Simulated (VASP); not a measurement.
# VS2 in VASP: reference runs

Aim: a first look at VS2 with PBE, on the cell as given.

Program: VASP 6.6.1. These are calculated values, not measurements. Logs are shortened: lines on timing, memory, paths and dates and some standing lists are left out, and cuts for length are marked.

## 1. The cell of the first run

The cell holds a slab with vacuum, 6 atoms: a = 3.269 Å, b = 3.269 Å, c = 23.987 Å, α = 90.00°, β = 90.00°, γ = 120.00°.

## 2. Single point, PBE, collinear spin, ferromagnetic start (the (0 0 1) slab of VS2, cut from the database cell, not relaxed)

Contents of INCAR:

```
PREC = Accurate
ENCUT = 520
EDIFF = 1E-7
ISMEAR = -1
SIGMA = 0.05
LREAL = False
LASPH = True
NELM = 150
ALGO = Normal
ISIF = 2
LWAVE = False
LCHARG = False
ISPIN = 2
MAGMOM = 0 0 0 0 2 2
LORBIT = 11
LMAXMIX = 4
LDIPOL = True
IDIPOL = 3
DIPOL = 0.5 0.5 0.500
GGA = PE
NBANDS = 38
```

Contents of KPOINTS:

```
regular mesh
0
Gamma
  9 9 1
```

Contents of POSCAR:

```
VS2
1.0
    3.2685498831      0.0000000000      0.0000000000
   -1.6342749416      2.8306472324      0.0000000000
    0.0000000000      0.0000000000     23.9874843585
S V
4 2
Direct
    0.0000000000      0.0000000000      0.3126630491
    0.3333333333      0.6666666667      0.4313141839
    0.6666666667      0.3333333333      0.5686858161
    0.0000000000      0.0000000000      0.6873369509
    0.6666666667      0.3333333333      0.3719886165
    0.3333333334      0.6666666667      0.6280113835
```

Potentials or basis: VASP PAW PBE potentials, release 64 (S, V_sv).

On the command line:

```
$ cat potpaw_PBE.64/S/POTCAR potpaw_PBE.64/V_sv/POTCAR > POTCAR
$ mpirun -np 1 vasp_std > vasp.out
```

OUTCAR:

```text
PREC = Accurate
   ENCUT = 520
   EDIFF = 1E-7
   ISMEAR = -1
   LREAL = False
   LASPH = True
   NELM = 150
   ISIF = 2
   ISPIN = 2
   LORBIT = 11
   GGA = PE

 ion  position               nearest neighbor table
   1  0.000  0.000  0.313-   5 2.36   5 2.36   5 2.36
   2  0.333  0.667  0.431-   5 2.36   5 2.36   5 2.36
   3  0.667  0.333  0.569-   6 2.36   6 2.36   6 2.36
   4  0.000  0.000  0.687-   6 2.36   6 2.36   6 2.36
   5  0.667  0.333  0.372-   2 2.36   1 2.36   2 2.36   1 2.36   1 2.36   2 2.36
   6  0.333  0.667  0.628-   4 2.36   3 2.36   3 2.36   4 2.36   3 2.36   4 2.36

  LATTYP: Found a hexagonal cell.
 ALAT       =     3.2685498831
 C/A-ratio  =     7.3388766323

  Lattice vectors:

 A1 = (   3.2685498831,   0.0000000000,   0.0000000000)
 A2 = (  -1.6342749416,   2.8306472324,   0.0000000000)
 A3 = (   0.0000000000,   0.0000000000,  23.9874843585)

Analysis of symmetry for initial positions (statically):
=====================================================================
 Subroutine PRICEL returns:
 Original cell was already a primitive cell.

 Routine SETGRP: Setting up the symmetry group for a
 hexagonal supercell.

 Subroutine GETGRP returns: Found 12 space group operations
 (whereof 12 operations were pure point group operations)
 out of a pool of 24 trial point group operations.

The static configuration has the point symmetry D_3d.

Analysis of symmetry for dynamics (positions and initial velocities):
=====================================================================
 Subroutine PRICEL returns:
 Original cell was already a primitive cell.

 Routine SETGRP: Setting up the symmetry group for a
 hexagonal supercell.

 Subroutine GETGRP returns: Found 12 space group operations
 (whereof 12 operations were pure point group operations)
 out of a pool of 24 trial point group operations.

The dynamic configuration has the point symmetry D_3d.

Analysis of structural, dynamic, and magnetic symmetry:
=====================================================================
 Subroutine PRICEL returns:
 Original cell was already a primitive cell.

 Routine SETGRP: Setting up the symmetry group for a
 hexagonal supercell.

 Subroutine GETGRP returns: Found 12 space group operations
 (whereof 12 operations were pure point group operations)
 out of a pool of 24 trial point group operations.

The overall configuration has the point symmetry D_3d.

 Subroutine INISYM returns: Found 12 space group operations
 (whereof 12 operations are pure point group operations),
 and found     1 'primitive' translations

----------------------------------------------------------------------------------------

                                     Primitive cell

  volume of cell :     221.9349

  direct lattice vectors                    reciprocal lattice vectors
     3.268549883  0.000000000  0.000000000     0.305946073  0.176638047  0.000000000
    -1.634274942  2.830647232  0.000000000     0.000000000  0.353276095  0.000000000
     0.000000000  0.000000000 23.987484359     0.000000000  0.000000000  0.041688407

  length of vectors
     3.268549883  3.268549883 23.987484359     0.353276095  0.353276095  0.041688407

  position of ions in fractional coordinates (direct lattice)
     0.000000000  0.000000000  0.312663049
     0.333333333  0.666666667  0.431314184
     0.666666667  0.333333333  0.568685816
     0.000000000  0.000000000  0.687336951
     0.666666667  0.333333333  0.371988616
     0.333333333  0.666666667  0.628011384

  ion indices of the primitive-cell ions
   primitive index   ion index
                 1           1
                 2           2
                 3           3
                 4           4
                 5           5
                 6           6

----------------------------------------------------------------------------------------

 KPOINTS: regular mesh

Automatic generation of k-mesh.
 Grid dimensions read from file:
 generate k-points for:    9    9    1

[... 32 lines left out ...]
   k-points           NKPTS =     12   k-points in BZ     NKDIM =     12   number of bands    NBANDS=     38
   number of dos      NEDOS =    301   number of ions     NIONS =      6
   total plane-waves  NPLWV = 103680
   dimension x,y,z NGX =    24 NGY =   24 NGZ =  180
   dimension x,y,z NGXF=    48 NGYF=   48 NGZF=  360
   ions per type =               4   2
   NGX,Y,Z   is equivalent  to a cutoff of  12.21, 12.21, 12.47 a.u.
   NGXF,Y,Z  is equivalent  to a cutoff of  24.41, 24.41, 24.95 a.u.
 SYSTEM =  unknown system
   PREC   = accura    normal or accurate (medium, high low for compatibility)
   ISTART =      0    job   : 0-new  1-cont  2-samecut
   ICHARG =      2    charge: 1-file 2-atom 10-const
   ISPIN  =      2    spin polarized calculation?
   LNONCOLLINEAR =      F non collinear calculations
   LSORBIT =      F    spin-orbit coupling
   LASPH  =      T    aspherical Exc in radial PAW
   ENCUT  =  520.0 eV  38.22 Ry    6.18 a.u.   6.08  6.08 44.60*2*pi/ulx,y,z
   NELM   =    150;   NELMIN=  2; NELMDL= -5     # of ELM steps
   EDIFF  = 0.1E-06   stopping-criterion for ELM
   LREAL  =      F    real-space projection
   EDIFFG = 0.1E-05   stopping-criterion for IOM
   NSW    =      0    number of steps for IOM
   IBRION =     -1    ionic relax: 0-MD 1-quasi-New 2-CG
   NFREE  =      0    steps in history (QN), initial steepest desc. (CG)
   ISIF   =      2    stress and relaxation
   ISYM   =      2    0-nonsym 1-usesym 2-fastsym
   POTIM  = 0.5000    time-step for ionic-motion
   TEBEG  =    0.0;   TEEND  =   0.0 temperature during run
   PSTRESS=    0.0 pullay stress
   NELECT =      50.0000    total number of electrons
   NUPDOWN=      -1.0000    fix difference up-down
   EMIN   =  10.00;   EMAX   =-10.00  energy-range for DOS
   EFERMI =   0.00;   METHOD = LEGACY
   ISMEAR =    -1;   SIGMA  =   0.05  broadening in eV -4-tet -1-fermi 0-gaus
   EFERMI_NEDOS =   21; number of points for ismear=-14 and -15
   IALGO  =     38    algorithm
   IMIX   =      4    mixing-type and parameters
     AMIX     =   0.40;   BMIX     =  1.00
     AMIX_MAG =   1.60;   BMIX_MAG =  1.00
  volume/ion in A,a.u.               =      36.99       249.62
  Fermi-wavevector in a.u.,A,eV,Ry     =   0.996146  1.882443 13.501153  0.992307
  Thomas-Fermi vector in A             =   2.128214
   LORBIT       =     11    0 simple, 1 ext, 2 COOP (PROOUT), +10 PAW based schemes
   GGA     = PE    functional components
   LHFCALC =     F    Hartree Fock is set to
   AEXX    =    0.0000 exact exchange contribution
   IVDW    =     0    specifies the selected vdW correction
   LEPSILON=     F    determine dielectric tensor
   LRPA    =     F    only Hartree local field effects (RPA)
 spin polarized calculation
  energy-cutoff  :      520.00
  volume of cell :      221.93
 maximum number of plane-waves:      6048
   NGX = 13   NGY = 13   NGZ = 89

 number of electron      49.9999981 magnetization       1.3947353

 dipolmoment           0.000000      0.000000     -0.000000 electrons x Angstroem

 Free energy of the ion-electron system (eV)
  ---------------------------------------------------
  ext. energy  EPLUGINS =         0.00000000
  ---------------------------------------------------
  free energy    TOTEN  =       -39.60296797 eV

  energy without entropy =      -39.57880222  energy(sigma->0) =      -39.59088510

 E-fermi :   0.0536     XC(G=0):  -5.4967

 val. band max:       -0.0066915424   @ k =   0.2222   0.2222   0.0000
 cond. band min:       0.0959402089   @ k =   0.3333   0.2222   0.0000
 fundamental gap:      0.1026317512
 Fermi energy:         0.0535507297

 spin component 1

 k-point     1 :       0.0000    0.0000    0.0000
  band No.  band energies     occupation
      1     -65.2365      1.00000
      2     -65.2365      1.00000
      3     -39.0596      1.00000
      4     -39.0596      1.00000
      5     -39.0596      1.00000
      6     -39.0596      1.00000
[... 469 lines left out ...]
     36       7.1674      0.00000
     37       7.5457      0.00000
 Fermi energy:         0.0535507297

 spin component 2

 k-point     1 :       0.0000    0.0000    0.0000
  band No.  band energies     occupation
      1     -64.5147      1.00000
      2     -64.5147      1.00000
      3     -38.3733      1.00000
      4     -38.3733      1.00000
      5     -38.3733      1.00000
      6     -38.3733      1.00000
[... 469 lines left out ...]
     36       7.3141      0.00000
     37       7.6928      0.00000
 [bands above 37 left out]

------------------------ aborting loop because EDIFF is reached ----------------------------------------

 vacuum level on the upper side and lower side of the slab       (xc-potential included)        -0.003        -0.003

  FORCE on cell =-STRESS in cart. coord.  units (eV):
  Direction    XX          YY          ZZ          XY          YZ          ZX
  --------------------------------------------------------------------------------------
  -------------------------------------------------------------------------------------
  Total       -1.8297039     -1.8297039      1.2745433      0.0000000      0.0000000      0.0000000
  in kB      -13.2088752    -13.2088752      9.2010970      0.0000000      0.0000000      0.0000000
  external PRESSURE =      -5.7388845 kB  Pullay stress =       0.0000000 kB

 VOLUME and BASIS-vectors are now :
 -----------------------------------------------------------------------------
  energy-cutoff  :      520.00
  volume of cell :      221.93
      direct lattice vectors                 reciprocal lattice vectors
     3.268549883  0.000000000  0.000000000     0.305946073  0.176638047  0.000000000
    -1.634274942  2.830647232  0.000000000     0.000000000  0.353276095  0.000000000
     0.000000000  0.000000000 23.987484359     0.000000000  0.000000000  0.041688407

 POSITION                                       TOTAL-FORCE (eV/Angst)
 -----------------------------------------------------------------------------------
      0.00000      0.00000      7.50000        -0.000000      0.000000     -0.213110
     -0.00000      1.88710     10.34614         0.000000     -0.000000      0.135358
      1.63427      0.94355     13.64134         0.000000      0.000000     -0.135358
      0.00000      0.00000     16.48748         0.000000      0.000000      0.213110
      1.63427      0.94355      8.92307         0.000000     -0.000000      0.024377
      0.00000      1.88710     15.06441        -0.000000      0.000000     -0.024377
 -----------------------------------------------------------------------------------
    total drift:                               -0.000001      0.000000      0.000000

  FREE ENERGIE OF THE ION-ELECTRON SYSTEM (eV)
  ---------------------------------------------------
  free  energy   TOTEN  =       -39.6029679739 eV

  energy  without entropy=      -39.5788022162  energy(sigma->0) =      -39.59088510

 vacuum level on the upper side and lower side of the slab         5.567         5.567

 total charge

# of ion       s       p       d       tot
------------------------------------------
    1        1.364   2.337   0.000   3.701
    2        1.364   2.336   0.000   3.700
    3        1.364   2.336   0.000   3.700
    4        1.364   2.337   0.000   3.701
    5        2.255   6.244   2.992  11.491
    6        2.255   6.244   2.992  11.491
--------------------------------------------------
tot          9.966  21.834   5.983  37.783

 magnetization (x)

# of ion       s       p       d       tot
------------------------------------------
    1       -0.001  -0.041   0.000  -0.042
    2       -0.001  -0.042   0.000  -0.043
    3       -0.001  -0.042   0.000  -0.043
    4       -0.001  -0.041   0.000  -0.042
    5        0.011   0.006   0.697   0.715
    6        0.011   0.006   0.697   0.715
--------------------------------------------------
tot          0.020  -0.153   1.394   1.261
```

Run time: 3.6 min. Hardware: 1 thread of AMD EPYC 9R45 (Zen 5), shared host; peak memory 0.44 GiB.

What came out:

- Free energy: -39.6030 eV
- Largest force: 0.213 eV/Å
- Band gap on the k mesh: none (metal or under the smearing width)
- Net moment: 1.39 μB per cell
- Site moments: S -0.04; V +0.71 μB
- Valence electrons inside the program's atomic spheres: S 3.70; V 11.49

Forces on the atoms (eV/Å):
```
S    0.000  0.000 -0.213
S    0.000  0.000  0.135
S    0.000  0.000 -0.135
S    0.000  0.000  0.213
V    0.000  0.000  0.024
V    0.000  0.000 -0.024
```

Levels at points of the mesh, in eV from the Fermi level:
Spin up:
| k point | band 24 | band 25 | band 26 | band 27 | band 28 | band 29 |
| --- | --- | --- | --- | --- | --- | --- |
| (0.00, 0.00, 0.00) | -0.63 | -0.11 | 0.12 | 0.12 | 0.16 | 0.16 |
Spin down:
```tsv
k point	band 20	band 21	band 22	band 23	band 24	band 25	band 26	band 27	band 28	band 29
(0.00, 0.00, 0.00)	-1.42	0.05	0.05	0.08	0.08	0.12	0.12	0.12	0.12	0.57
```
